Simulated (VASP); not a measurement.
# GaNi (Pm-3m) in VASP: notebook

The runs below take GaNi through single point, with PBEsol.

Program: VASP 6.6.1. These are calculated values, not measurements. Logs are shortened: lines on timing, memory, paths and dates and some standing lists are left out, and cuts for length are marked.

### Step 1. The crystal as given

It takes space group Pm-3m (No. 221, cubic). Conventional cell: a = 2.886 Å, b = 2.886 Å, c = 2.886 Å, α = 90.00°, β = 90.00°, γ = 90.00°. Ga (site symmetry m-3m) is surrounded by 8 Ni at 2.50 Å. Around Ni (site symmetry m-3m) lie 8 Ga at 2.50 Å.

### Step 2. Single point, PBEsol

The input, INCAR:

```
SYSTEM = GaNi
PREC = Accurate
ENCUT = 520
EDIFF = 1E-6
ISMEAR = 0
SIGMA = 0.15
LREAL = .FALSE.
LASPH = .TRUE.
NELM = 60
ALGO = Normal
ISIF = 2
LWAVE = .FALSE.
LCHARG = .TRUE.
GGA = PS
LELF = .TRUE.
LVHAR = .TRUE.
NBANDS = 18
```

The input, KPOINTS:

```
Automatic mesh
0
G
  16 16 16
  0 0 0
```

The input, POSCAR:

```
GaNi
1.0
    2.8860000000      0.0000000000      0.0000000000
    0.0000000000      2.8860000000      0.0000000000
    0.0000000000      0.0000000000      2.8860000000
Ga Ni
1 1
Direct
    0.0000000000      0.0000000000      0.0000000000
    0.5000000000      0.5000000000      0.5000000000
```

Potentials or basis: VASP PAW PBE potentials, release 64 (Ga_d, Ni).

Launch:

```
$ cat potpaw_PBE.64/Ga_d/POTCAR potpaw_PBE.64/Ni/POTCAR > POTCAR
$ mpirun -np 1 vasp_std > vasp.out
```

OUTCAR:

```text
SYSTEM = GaNi
   PREC = Accurate
   ENCUT = 520
   EDIFF = 1E-6
   ISMEAR = 0
   LREAL = .FALSE.
   LASPH = .TRUE.
   NELM = 60
   ISIF = 2
   GGA = PS

 ion  position               nearest neighbor table
   1  0.000  0.000  0.000-   2 2.50   2 2.50   2 2.50   2 2.50   2 2.50   2 2.50   2 2.50   2 2.50

   2  0.500  0.500  0.500-   1 2.50   1 2.50   1 2.50   1 2.50   1 2.50   1 2.50   1 2.50   1 2.50

  LATTYP: Found a simple cubic cell.
 ALAT       =     2.8860000000

  Lattice vectors:

 A1 = (   2.8860000000,   0.0000000000,   0.0000000000)
 A2 = (   0.0000000000,   2.8860000000,   0.0000000000)
 A3 = (   0.0000000000,   0.0000000000,   2.8860000000)

Analysis of symmetry for initial positions (statically):
=====================================================================
 Subroutine PRICEL returns:
 Original cell was already a primitive cell.

 Routine SETGRP: Setting up the symmetry group for a
 simple cubic supercell.

 Subroutine GETGRP returns: Found 48 space group operations
 (whereof 48 operations were pure point group operations)
 out of a pool of 48 trial point group operations.

The static configuration has the point symmetry O_h .

Analysis of symmetry for dynamics (positions and initial velocities):
=====================================================================
 Subroutine PRICEL returns:
 Original cell was already a primitive cell.

 Routine SETGRP: Setting up the symmetry group for a
 simple cubic supercell.

 Subroutine GETGRP returns: Found 48 space group operations
 (whereof 48 operations were pure point group operations)
 out of a pool of 48 trial point group operations.

The dynamic configuration has the point symmetry O_h .

 Subroutine INISYM returns: Found 48 space group operations
 (whereof 48 operations are pure point group operations),
 and found     1 'primitive' translations

----------------------------------------------------------------------------------------

                                     Primitive cell

  volume of cell :      24.0375

  direct lattice vectors                    reciprocal lattice vectors
     2.886000000  0.000000000  0.000000000     0.346500347  0.000000000  0.000000000
     0.000000000  2.886000000  0.000000000     0.000000000  0.346500347  0.000000000
     0.000000000  0.000000000  2.886000000     0.000000000  0.000000000  0.346500347

  length of vectors
     2.886000000  2.886000000  2.886000000     0.346500347  0.346500347  0.346500347

  position of ions in fractional coordinates (direct lattice)
     0.000000000  0.000000000  0.000000000
[... 80 lines left out ...]
   EDIFFG = 0.1E-04   stopping-criterion for IOM
   NSW    =      0    number of steps for IOM
   IBRION =     -1    ionic relax: 0-MD 1-quasi-New 2-CG
   NFREE  =      0    steps in history (QN), initial steepest desc. (CG)
   ISIF   =      2    stress and relaxation
   ISYM   =      2    0-nonsym 1-usesym 2-fastsym
   POTIM  = 0.5000    time-step for ionic-motion
   TEBEG  =    0.0;   TEEND  =   0.0 temperature during run
   PSTRESS=    0.0 pullay stress
   NELECT =      23.0000    total number of electrons
   NUPDOWN=      -1.0000    fix difference up-down
   EMIN   =  10.00;   EMAX   =-10.00  energy-range for DOS
   EFERMI =   0.00;   METHOD = LEGACY
   ISMEAR =     0;   SIGMA  =   0.15  broadening in eV -4-tet -1-fermi 0-gaus
   EFERMI_NEDOS =   21; number of points for ismear=-14 and -15
   IALGO  =     38    algorithm
   IMIX   =      4    mixing-type and parameters
     AMIX     =   0.40;   BMIX     =  1.00
     AMIX_MAG =   1.60;   BMIX_MAG =  1.00
  volume/ion in A,a.u.               =      12.02        81.11
  Fermi-wavevector in a.u.,A,eV,Ry     =   1.613198  3.048503 35.407925  2.602409
  Thomas-Fermi vector in A             =   2.708306
   LORBIT       =      0    0 simple, 1 ext, 2 COOP (PROOUT), +10 PAW based schemes
   GGA     = PS    functional components
   LHFCALC =     F    Hartree Fock is set to
   AEXX    =    0.0000 exact exchange contribution
   IVDW    =     0    specifies the selected vdW correction
   LEPSILON=     F    determine dielectric tensor
   LRPA    =     F    only Hartree local field effects (RPA)
 non-spin polarized calculation
 Gauss-broadening in eV      SIGMA  =   0.15
  energy-cutoff  :      520.00
  volume of cell :       24.04
 maximum number of plane-waves:       672
 NGX is ok and might be reduce to    24
   NGX = 11   NGY = 11   NGZ = 11

 number of electron      23.0000032 magnetization

 Free energy of the ion-electron system (eV)
  ---------------------------------------------------
  ext. energy  EPLUGINS =         0.00000000
  ---------------------------------------------------
  free energy    TOTEN  =       -10.33297709 eV

  energy without entropy =      -10.32422775  energy(sigma->0) =      -10.32860242

 E-fermi :   9.3139     XC(G=0): -13.2423

 val. band max:        9.2858752990   @ k =   0.5000   0.3750   0.3125
 cond. band min:       9.3300941291   @ k =   0.3125   0.1250   0.0625
 fundamental gap:      0.0442188301
 Fermi energy:         9.3138798162

 k-point     1 :       0.0000    0.0000    0.0000
  band No.  band energies     occupation
      1      -5.9129      2.00000
      2      -5.9129      2.00000
      3      -5.5738      2.00000
      4      -5.5738      2.00000
      5      -5.5738      2.00000
      6      -2.9118      2.00000
[... 481 lines left out ...]
      5      -5.5717      2.00000
      6       1.3972      2.00000
[... 10 lines left out ...]
     17      21.8795      0.00000
     18      24.3538      0.00000

 [... further k-points ...]

------------------------ aborting loop because EDIFF is reached ----------------------------------------

  FORCE on cell =-STRESS in cart. coord.  units (eV):
  Direction    XX          YY          ZZ          XY          YZ          ZX
  --------------------------------------------------------------------------------------
  -------------------------------------------------------------------------------------
  Total       -0.3037882     -0.3037882     -0.3037882     -0.0000000      0.0000000     -0.0000000
  in kB      -20.2484809    -20.2484809    -20.2484809     -0.0000000      0.0000000     -0.0000000
  external PRESSURE =     -20.2484809 kB  Pullay stress =       0.0000000 kB

 VOLUME and BASIS-vectors are now :
 -----------------------------------------------------------------------------
  energy-cutoff  :      520.00
  volume of cell :       24.04
      direct lattice vectors                 reciprocal lattice vectors
     2.886000000  0.000000000  0.000000000     0.346500347  0.000000000  0.000000000
     0.000000000  2.886000000  0.000000000     0.000000000  0.346500347  0.000000000
     0.000000000  0.000000000  2.886000000     0.000000000  0.000000000  0.346500347

 POSITION                                       TOTAL-FORCE (eV/Angst)
 -----------------------------------------------------------------------------------
      0.00000      0.00000      0.00000         0.000000      0.000000      0.000000
      1.44300      1.44300      1.44300         0.000000      0.000000      0.000000
 -----------------------------------------------------------------------------------
    total drift:                                0.000000      0.000000     -0.000000

  FREE ENERGIE OF THE ION-ELECTRON SYSTEM (eV)
  ---------------------------------------------------
  free  energy   TOTEN  =       -10.3329770914 eV

  energy  without entropy=      -10.3242277471  energy(sigma->0) =      -10.32860242
```

stdout:

```text
POSCAR found type information on POSCAR GaNi
 POSCAR found :  2 types and       2 ions
 scaLAPACK will be used
 -----------------------------------------------------------------------------
|                                                                             |
|                                                                             |
|     You enforced a specific xc type in the INCAR file but a different       |
|     I HOPE YOU KNOW WHAT YOU ARE DOING!                                     |
|                                                                             |
 -----------------------------------------------------------------------------

 LDA part: xc-table for (Slater+PW92), standard interpolation
 POSCAR, INCAR and KPOINTS ok, starting setup
 FFT: planning ... GRIDC
 FFT: planning ... GRID_SOFT
 FFT: planning ... GRID
 WAVECAR not read
 entering main loop
```

Wall time 75 s (1 thread of AMD EPYC 7R13 (Zen 3), shared host); peak memory 0.17 GiB.

Results:

```
Free energy            : -10.3330 eV
Pressure               : -2.0 GPa
Band gap on the k mesh : none (metal or under the smearing width)
```

Caveat: the PAW data sets were made with another functional, which shifts forces and pressure a little. Spin polarisation is off, so any magnetic state and its effect on volume and gap are missing.

### Step 3. Single point, PBEsol

The input, INCAR:

```
PREC = Accurate ; ENCUT = 520
EDIFF = 1E-6 ; ISMEAR = 0
SIGMA = 0.15 ; LREAL = F
LASPH = T ; NELM = 80
ALGO = Fast ; ISIF = 2
LWAVE = F ; LCHARG = F
GGA = PS ; NBANDS = 18
```

The input, KPOINTS:

```
Automatic mesh
0
Gamma
  18 18 18
```

POSCAR is that of step 2.

Potentials or basis: VASP PAW PBE potentials, release 64 (Ga_d, Ni).

Launch:

```
$ cat potpaw_PBE.64/Ga_d/POTCAR potpaw_PBE.64/Ni/POTCAR > POTCAR
$ mpirun -np 1 vasp_std > vasp.out
```

Run time: 2.2 min. Hardware: 1 thread of AMD EPYC 7R13 (Zen 3), shared host; peak memory 0.19 GiB.

Results (log left out):

* Free energy: -10.3323 eV
* Pressure: -1.9 GPa
* Band gap on the k mesh: none (metal or under the smearing width)

Levels at points of the mesh, in eV from the Fermi level:
| k point | band 9 | band 10 | band 11 | band 12 | band 13 | band 14 | band 15 | band 16 |
| --- | --- | --- | --- | --- | --- | --- | --- | --- |
| (0.00, 0.00, 0.00) | -1.42 | -1.42 | -1.42 | 4.91 | 4.91 | 4.91 | 10.58 | 10.58 |
| (0.50, 0.00, 0.00) | -2.27 | -2.27 | -1.42 | -0.64 | 10.18 | 10.18 | 11.60 | 12.09 |
| (0.50, 0.50, 0.00) | -2.87 | -1.83 | -1.83 | -0.96 | 1.45 | 2.31 | 11.39 | 14.92 |
| (0.50, 0.50, 0.50) | -0.93 | -0.93 | 0.50 | 3.47 | 3.47 | 3.47 | 4.08 | 4.08 |

Caveat: the PAW data sets were made with another functional, which shifts forces and pressure a little. Spin polarisation is off, so any magnetic state and its effect on volume and gap are missing.
